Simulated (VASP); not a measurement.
# HfRu (Pm-3m) in VASP: single point with r2SCAN

Aim: the single point of HfRu with r2SCAN.

Program: VASP 6.6.1. These are calculated values, not measurements. Logs are shortened: lines on timing, memory, paths and dates and some standing lists are left out, and cuts for length are marked.

## (1) The crystal as given

It takes space group Pm-3m (No. 221, cubic). The conventional cell has a = 3.231 Å, b = 3.231 Å, c = 3.231 Å, α = 90.00°, β = 90.00°, γ = 90.00°. Hf (site symmetry m-3m) has 8 Ru at 2.80 Å as nearest neighbours. Around Ru (site symmetry m-3m) lie 8 Hf at 2.80 Å.

## (2) Single point, r2SCAN

The input, POSCAR:

```
HfRu
1.0
    3.2308384871      0.0000000000      0.0000000000
    0.0000000000      3.2308384871      0.0000000000
    0.0000000000      0.0000000000      3.2308384871
Hf Ru
1 1
Direct
    0.0000000000      0.0000000000      0.0000000000
    0.5000000000      0.5000000000      0.5000000000
```

The input, INCAR.step1:

```
SYSTEM = HfRu
PREC = Accurate
ENCUT = 520
ISMEAR = 0
SIGMA = 0.1
LREAL = .False.
LASPH = .True.
NELM = 100
NBANDS = 19
GGA = PE
ALGO = Normal
EDIFF = 1E-4
LWAVE = .True.
LCHARG = .False.
```

The input, INCAR.step2:

```
SYSTEM = HfRu
PREC = Accurate
ENCUT = 520
EDIFF = 1E-6
ISMEAR = 0
SIGMA = 0.1
LREAL = .False.
LASPH = .True.
NELM = 100
ALGO = Normal
ISIF = 2
LWAVE = .False.
LCHARG = .False.
METAGGA = R2SCAN
LMIXTAU = .True.
NBANDS = 19
ISTART = 1
```

The input, KPOINTS:

```
regular mesh
0
Gamma
  14 14 14
  0 0 0
```

Potentials or basis: VASP PAW PBE potentials, release 64 (Hf_pv, Ru_pv).

Run with:

```sh
$ cat potpaw_PBE.64/Hf_pv/POTCAR potpaw_PBE.64/Ru_pv/POTCAR > POTCAR
$ cp INCAR.step1 INCAR
$ mpirun -np 1 vasp_std > vasp.out
$ cp INCAR.step2 INCAR
$ mpirun -np 1 vasp_std > vasp.out
```

OUTCAR:

```text
SYSTEM = HfRu
   PREC = Accurate
   ENCUT = 520
   EDIFF = 1E-6
   ISMEAR = 0
   LREAL = .False.
   LASPH = .True.
   NELM = 100
   ISIF = 2
   METAGGA = R2SCAN
   ISTART = 1

 ion  position               nearest neighbor table
   1  0.000  0.000  0.000-   2 2.80   2 2.80   2 2.80   2 2.80   2 2.80   2 2.80   2 2.80   2 2.80

   2  0.500  0.500  0.500-   1 2.80   1 2.80   1 2.80   1 2.80   1 2.80   1 2.80   1 2.80   1 2.80

  LATTYP: Found a simple cubic cell.
 ALAT       =     3.2308384871

  Lattice vectors:

 A1 = (   3.2308384871,   0.0000000000,   0.0000000000)
 A2 = (   0.0000000000,   3.2308384871,   0.0000000000)
 A3 = (   0.0000000000,   0.0000000000,   3.2308384871)

Analysis of symmetry for initial positions (statically):
=====================================================================
 Subroutine PRICEL returns:
 Original cell was already a primitive cell.

 Routine SETGRP: Setting up the symmetry group for a
 simple cubic supercell.

 Subroutine GETGRP returns: Found 48 space group operations
 (whereof 48 operations were pure point group operations)
 out of a pool of 48 trial point group operations.

The static configuration has the point symmetry O_h .

Analysis of symmetry for dynamics (positions and initial velocities):
=====================================================================
 Subroutine PRICEL returns:
 Original cell was already a primitive cell.

 Routine SETGRP: Setting up the symmetry group for a
 simple cubic supercell.

 Subroutine GETGRP returns: Found 48 space group operations
 (whereof 48 operations were pure point group operations)
 out of a pool of 48 trial point group operations.

The dynamic configuration has the point symmetry O_h .

 Subroutine INISYM returns: Found 48 space group operations
 (whereof 48 operations are pure point group operations),
 and found     1 'primitive' translations

----------------------------------------------------------------------------------------

                                     Primitive cell

  volume of cell :      33.7245

  direct lattice vectors                    reciprocal lattice vectors
     3.230838487  0.000000000  0.000000000     0.309517175  0.000000000  0.000000000
     0.000000000  3.230838487  0.000000000     0.000000000  0.309517175  0.000000000
     0.000000000  0.000000000  3.230838487     0.000000000  0.000000000  0.309517175

  length of vectors
     3.230838487  3.230838487  3.230838487     0.309517175  0.309517175  0.309517175

  position of ions in fractional coordinates (direct lattice)
     0.000000000  0.000000000  0.000000000
     0.500000000  0.500000000  0.500000000

  ion indices of the primitive-cell ions
   primitive index   ion index
                 1           1
                 2           2

----------------------------------------------------------------------------------------

 KPOINTS: regular mesh

Automatic generation of k-mesh.
 Grid dimensions read from file:
 generate k-points for:   14   14   14

 Generating k-lattice:

  Cartesian coordinates                     Fractional coordinates (reciprocal lattice)
     0.022108370  0.000000000  0.000000000     0.071428571  0.000000000  0.000000000
     0.000000000  0.022108370  0.000000000     0.000000000  0.071428571  0.000000000
     0.000000000  0.000000000  0.022108370     0.000000000  0.000000000  0.071428571

  Length of vectors
     0.022108370  0.022108370  0.022108370

  Shift w.r.t. Gamma in fractional coordinates (k-lattice)
     0.000000000  0.000000000  0.000000000

 Subroutine IBZKPT returns following result:
 ===========================================

 Found    120 irreducible k-points:

 Following reciprocal coordinates:
            Coordinates               Weight
  0.000000  0.000000  0.000000      1.000000
  0.071429  0.000000  0.000000      6.000000
  0.142857  0.000000  0.000000      6.000000
  0.214286  0.000000  0.000000      6.000000
  0.285714  0.000000  0.000000      6.000000
  0.357143  0.000000  0.000000      6.000000
[... 16 lines left out ...]
  0.285714  0.214286  0.000000     24.000000
  0.357143  0.214286  0.000000     24.000000
 [... further k-points ...]
   k-points           NKPTS =    120   k-points in BZ     NKDIM =    120   number of bands    NBANDS=     19
   number of dos      NEDOS =    301   number of ions     NIONS =      2
   total plane-waves  NPLWV =  13824
   dimension x,y,z NGX =    24 NGY =   24 NGZ =   24
   dimension x,y,z NGXF=    48 NGYF=   48 NGZF=   48
   ions per type =               1   1
   NGX,Y,Z   is equivalent  to a cutoff of  12.35, 12.35, 12.35 a.u.
   NGXF,Y,Z  is equivalent  to a cutoff of  24.70, 24.70, 24.70 a.u.
 SYSTEM =  HfRu
   PREC   = accura    normal or accurate (medium, high low for compatibility)
   ISTART =      1    job   : 0-new  1-cont  2-samecut
   ICHARG =      0    charge: 1-file 2-atom 10-const
   ISPIN  =      1    spin polarized calculation?
   LNONCOLLINEAR =      F non collinear calculations
   LSORBIT =      F    spin-orbit coupling
   LASPH  =      T    aspherical Exc in radial PAW
   ENCUT  =  520.0 eV  38.22 Ry    6.18 a.u.   6.01  6.01  6.01*2*pi/ulx,y,z
   NELM   =    100;   NELMIN=  2; NELMDL=  0     # of ELM steps
   EDIFF  = 0.1E-05   stopping-criterion for ELM
   LREAL  =      F    real-space projection
   EDIFFG = 0.1E-04   stopping-criterion for IOM
   NSW    =      0    number of steps for IOM
   IBRION =     -1    ionic relax: 0-MD 1-quasi-New 2-CG
   NFREE  =      0    steps in history (QN), initial steepest desc. (CG)
   ISIF   =      2    stress and relaxation
   ISYM   =      2    0-nonsym 1-usesym 2-fastsym
   POTIM  = 0.5000    time-step for ionic-motion
   TEBEG  =    0.0;   TEEND  =   0.0 temperature during run
   PSTRESS=    0.0 pullay stress
   NELECT =      24.0000    total number of electrons
   NUPDOWN=      -1.0000    fix difference up-down
   EMIN   =  10.00;   EMAX   =-10.00  energy-range for DOS
   EFERMI =   0.00;   METHOD = LEGACY
   ISMEAR =     0;   SIGMA  =   0.10  broadening in eV -4-tet -1-fermi 0-gaus
   EFERMI_NEDOS =   21; number of points for ismear=-14 and -15
   IALGO  =     38    algorithm
   IMIX   =      4    mixing-type and parameters
     AMIX     =   0.40;   BMIX     =  1.00
     AMIX_MAG =   1.60;   BMIX_MAG =  1.00
  volume/ion in A,a.u.               =      16.86       113.79
  Fermi-wavevector in a.u.,A,eV,Ry     =   1.461605  2.762033 29.065976  2.136289
  Thomas-Fermi vector in A             =   2.577917
   LORBIT       =      0    0 simple, 1 ext, 2 COOP (PROOUT), +10 PAW based schemes
   METAGGA = R2SCAN    functional components
   LHFCALC =     F    Hartree Fock is set to
   AEXX    =    0.0000 exact exchange contribution
   IVDW    =     0    specifies the selected vdW correction
   LEPSILON=     F    determine dielectric tensor
   LRPA    =     F    only Hartree local field effects (RPA)
 non-spin polarized calculation
 Gauss-broadening in eV      SIGMA  =   0.10
  energy-cutoff  :      520.00
  volume of cell :       33.72
 maximum number of plane-waves:       928
   NGX = 13   NGY = 13   NGZ = 13

 number of electron      24.0000011 magnetization

 Free energy of the ion-electron system (eV)
  ---------------------------------------------------
  ext. energy  EPLUGINS =         0.00000000
  ---------------------------------------------------
  free energy    TOTEN  =       -72.38363572 eV

  energy without entropy =      -72.38214070  energy(sigma->0) =      -72.38288821

 E-fermi :   8.5644     XC(G=0): -13.8039

 val. band max:        8.5327814228   @ k =   0.5000   0.3571   0.0000
 cond. band min:       8.6323824978   @ k =   0.5000   0.1429   0.0000
 fundamental gap:      0.0996010750
 Fermi energy:         8.5644291481

 k-point     1 :       0.0000    0.0000    0.0000
  band No.  band energies     occupation
      1     -35.5217      2.00000
      2     -35.5217      2.00000
      3     -35.5217      2.00000
      4     -23.1787      2.00000
      5     -23.1787      2.00000
      6     -23.1787      2.00000
[... 11 lines left out ...]
     18      17.2725      0.00000
     19      17.2725      0.00000

 k-point     2 :       0.0714    0.0000    0.0000
  band No.  band energies     occupation
      1     -35.5262      2.00000
      2     -35.5211      2.00000
      3     -35.5211      2.00000
      4     -23.1998      2.00000
      5     -23.1783      2.00000
      6     -23.1783      2.00000
[... 11 lines left out ...]
     18      16.9271      0.00000
     19      17.9015      0.00000

 k-point     3 :       0.1429    0.0000    0.0000
  band No.  band energies     occupation
      1     -35.5389      2.00000
      2     -35.5192      2.00000
      3     -35.5192      2.00000
      4     -23.2584      2.00000
      5     -23.1770      2.00000
      6     -23.1770      2.00000
[... 11 lines left out ...]
     18      16.1073      0.00000
     19      17.7116      0.00000

 k-point     4 :       0.2143    0.0000    0.0000
  band No.  band energies     occupation
      1     -35.5570      2.00000
      2     -35.5165      2.00000
      3     -35.5165      2.00000
      4     -23.3419      2.00000
      5     -23.1751      2.00000
      6     -23.1751      2.00000
[... 11 lines left out ...]
     18      15.2296      0.00000
     19      17.7116      0.00000

 k-point     5 :       0.2857    0.0000    0.0000
  band No.  band energies     occupation
      1     -35.5771      2.00000
      2     -35.5135      2.00000
      3     -35.5135      2.00000
      4     -23.4333      2.00000
      5     -23.1730      2.00000
      6     -23.1730      2.00000
[... 11 lines left out ...]
     18      14.6910      0.00000
     19      17.7116      0.00000
[... 334 lines left out ...]
      2     -35.5287      2.00000
      3     -35.5064      2.00000
      4     -23.5715      2.00000
      5     -23.2323      2.00000
      6     -23.1617      2.00000
[... 11 lines left out ...]
     18      15.1350      0.00000
     19      17.7114      0.00000

 k-point    22 :       0.2143    0.2143    0.0000
  band No.  band energies     occupation
      1     -35.5585      2.00000
      2     -35.5504      2.00000
      3     -35.5118      2.00000
      4     -23.3447      2.00000
      5     -23.3052      2.00000
      6     -23.1667      2.00000
[... 11 lines left out ...]
     18      16.6019      0.00000
     19      17.7106      0.00000

 k-point    23 :       0.2857    0.2143    0.0000
  band No.  band energies     occupation
      1     -35.5768      2.00000
      2     -35.5524      2.00000
      3     -35.5091      2.00000
      4     -23.4128      2.00000
      5     -23.3113      2.00000
      6     -23.1618      2.00000
[... 11 lines left out ...]
     18      16.0355      0.00000
     19      17.7110      0.00000

 k-point    24 :       0.3571    0.2143    0.0000
  band No.  band energies     occupation
      1     -35.5958      2.00000
      2     -35.5515      2.00000
      3     -35.5067      2.00000
      4     -23.4848      2.00000
      5     -23.3052      2.00000
      6     -23.1575      2.00000
[... 11 lines left out ...]
     18      15.4673      0.00000
     19      17.7112      0.00000

 [... further k-points ...]

------------------------ aborting loop because EDIFF is reached ----------------------------------------

  FORCE on cell =-STRESS in cart. coord.  units (eV):
  Direction    XX          YY          ZZ          XY          YZ          ZX
  --------------------------------------------------------------------------------------
  -------------------------------------------------------------------------------------
  Total       -0.2076094     -0.2076094     -0.2076094     -0.0000000      0.0000000      0.0000000
  in kB       -9.8630628     -9.8630628     -9.8630628     -0.0000000      0.0000000      0.0000000
  external PRESSURE =      -9.8630628 kB  Pullay stress =       0.0000000 kB

 VOLUME and BASIS-vectors are now :
 -----------------------------------------------------------------------------
  energy-cutoff  :      520.00
  volume of cell :       33.72
      direct lattice vectors                 reciprocal lattice vectors
     3.230838487  0.000000000  0.000000000     0.309517175  0.000000000  0.000000000
     0.000000000  3.230838487  0.000000000     0.000000000  0.309517175  0.000000000
     0.000000000  0.000000000  3.230838487     0.000000000  0.000000000  0.309517175

 POSITION                                       TOTAL-FORCE (eV/Angst)
 -----------------------------------------------------------------------------------
      0.00000      0.00000      0.00000         0.000000      0.000000      0.000000
      1.61542      1.61542      1.61542         0.000000      0.000000      0.000000
 -----------------------------------------------------------------------------------
    total drift:                                0.000000      0.000000     -0.000000

  FREE ENERGIE OF THE ION-ELECTRON SYSTEM (eV)
  ---------------------------------------------------
  free  energy   TOTEN  =       -72.3836357171 eV

  energy  without entropy=      -72.3821407017  energy(sigma->0) =      -72.38288821
```

Wall time 6 min (1 thread of AMD EPYC 7R43 (Zen 3), shared host); peak memory 0.17 GiB.

What came out:

| Item | Value |
| --- | --- |
| Free energy | -72.3836 eV |
| Pressure | -1.0 GPa |
| Band gap on the k mesh | none (metal or under the smearing width) |

Caveat: the PAW data sets were made with another functional, which shifts forces and pressure a little.
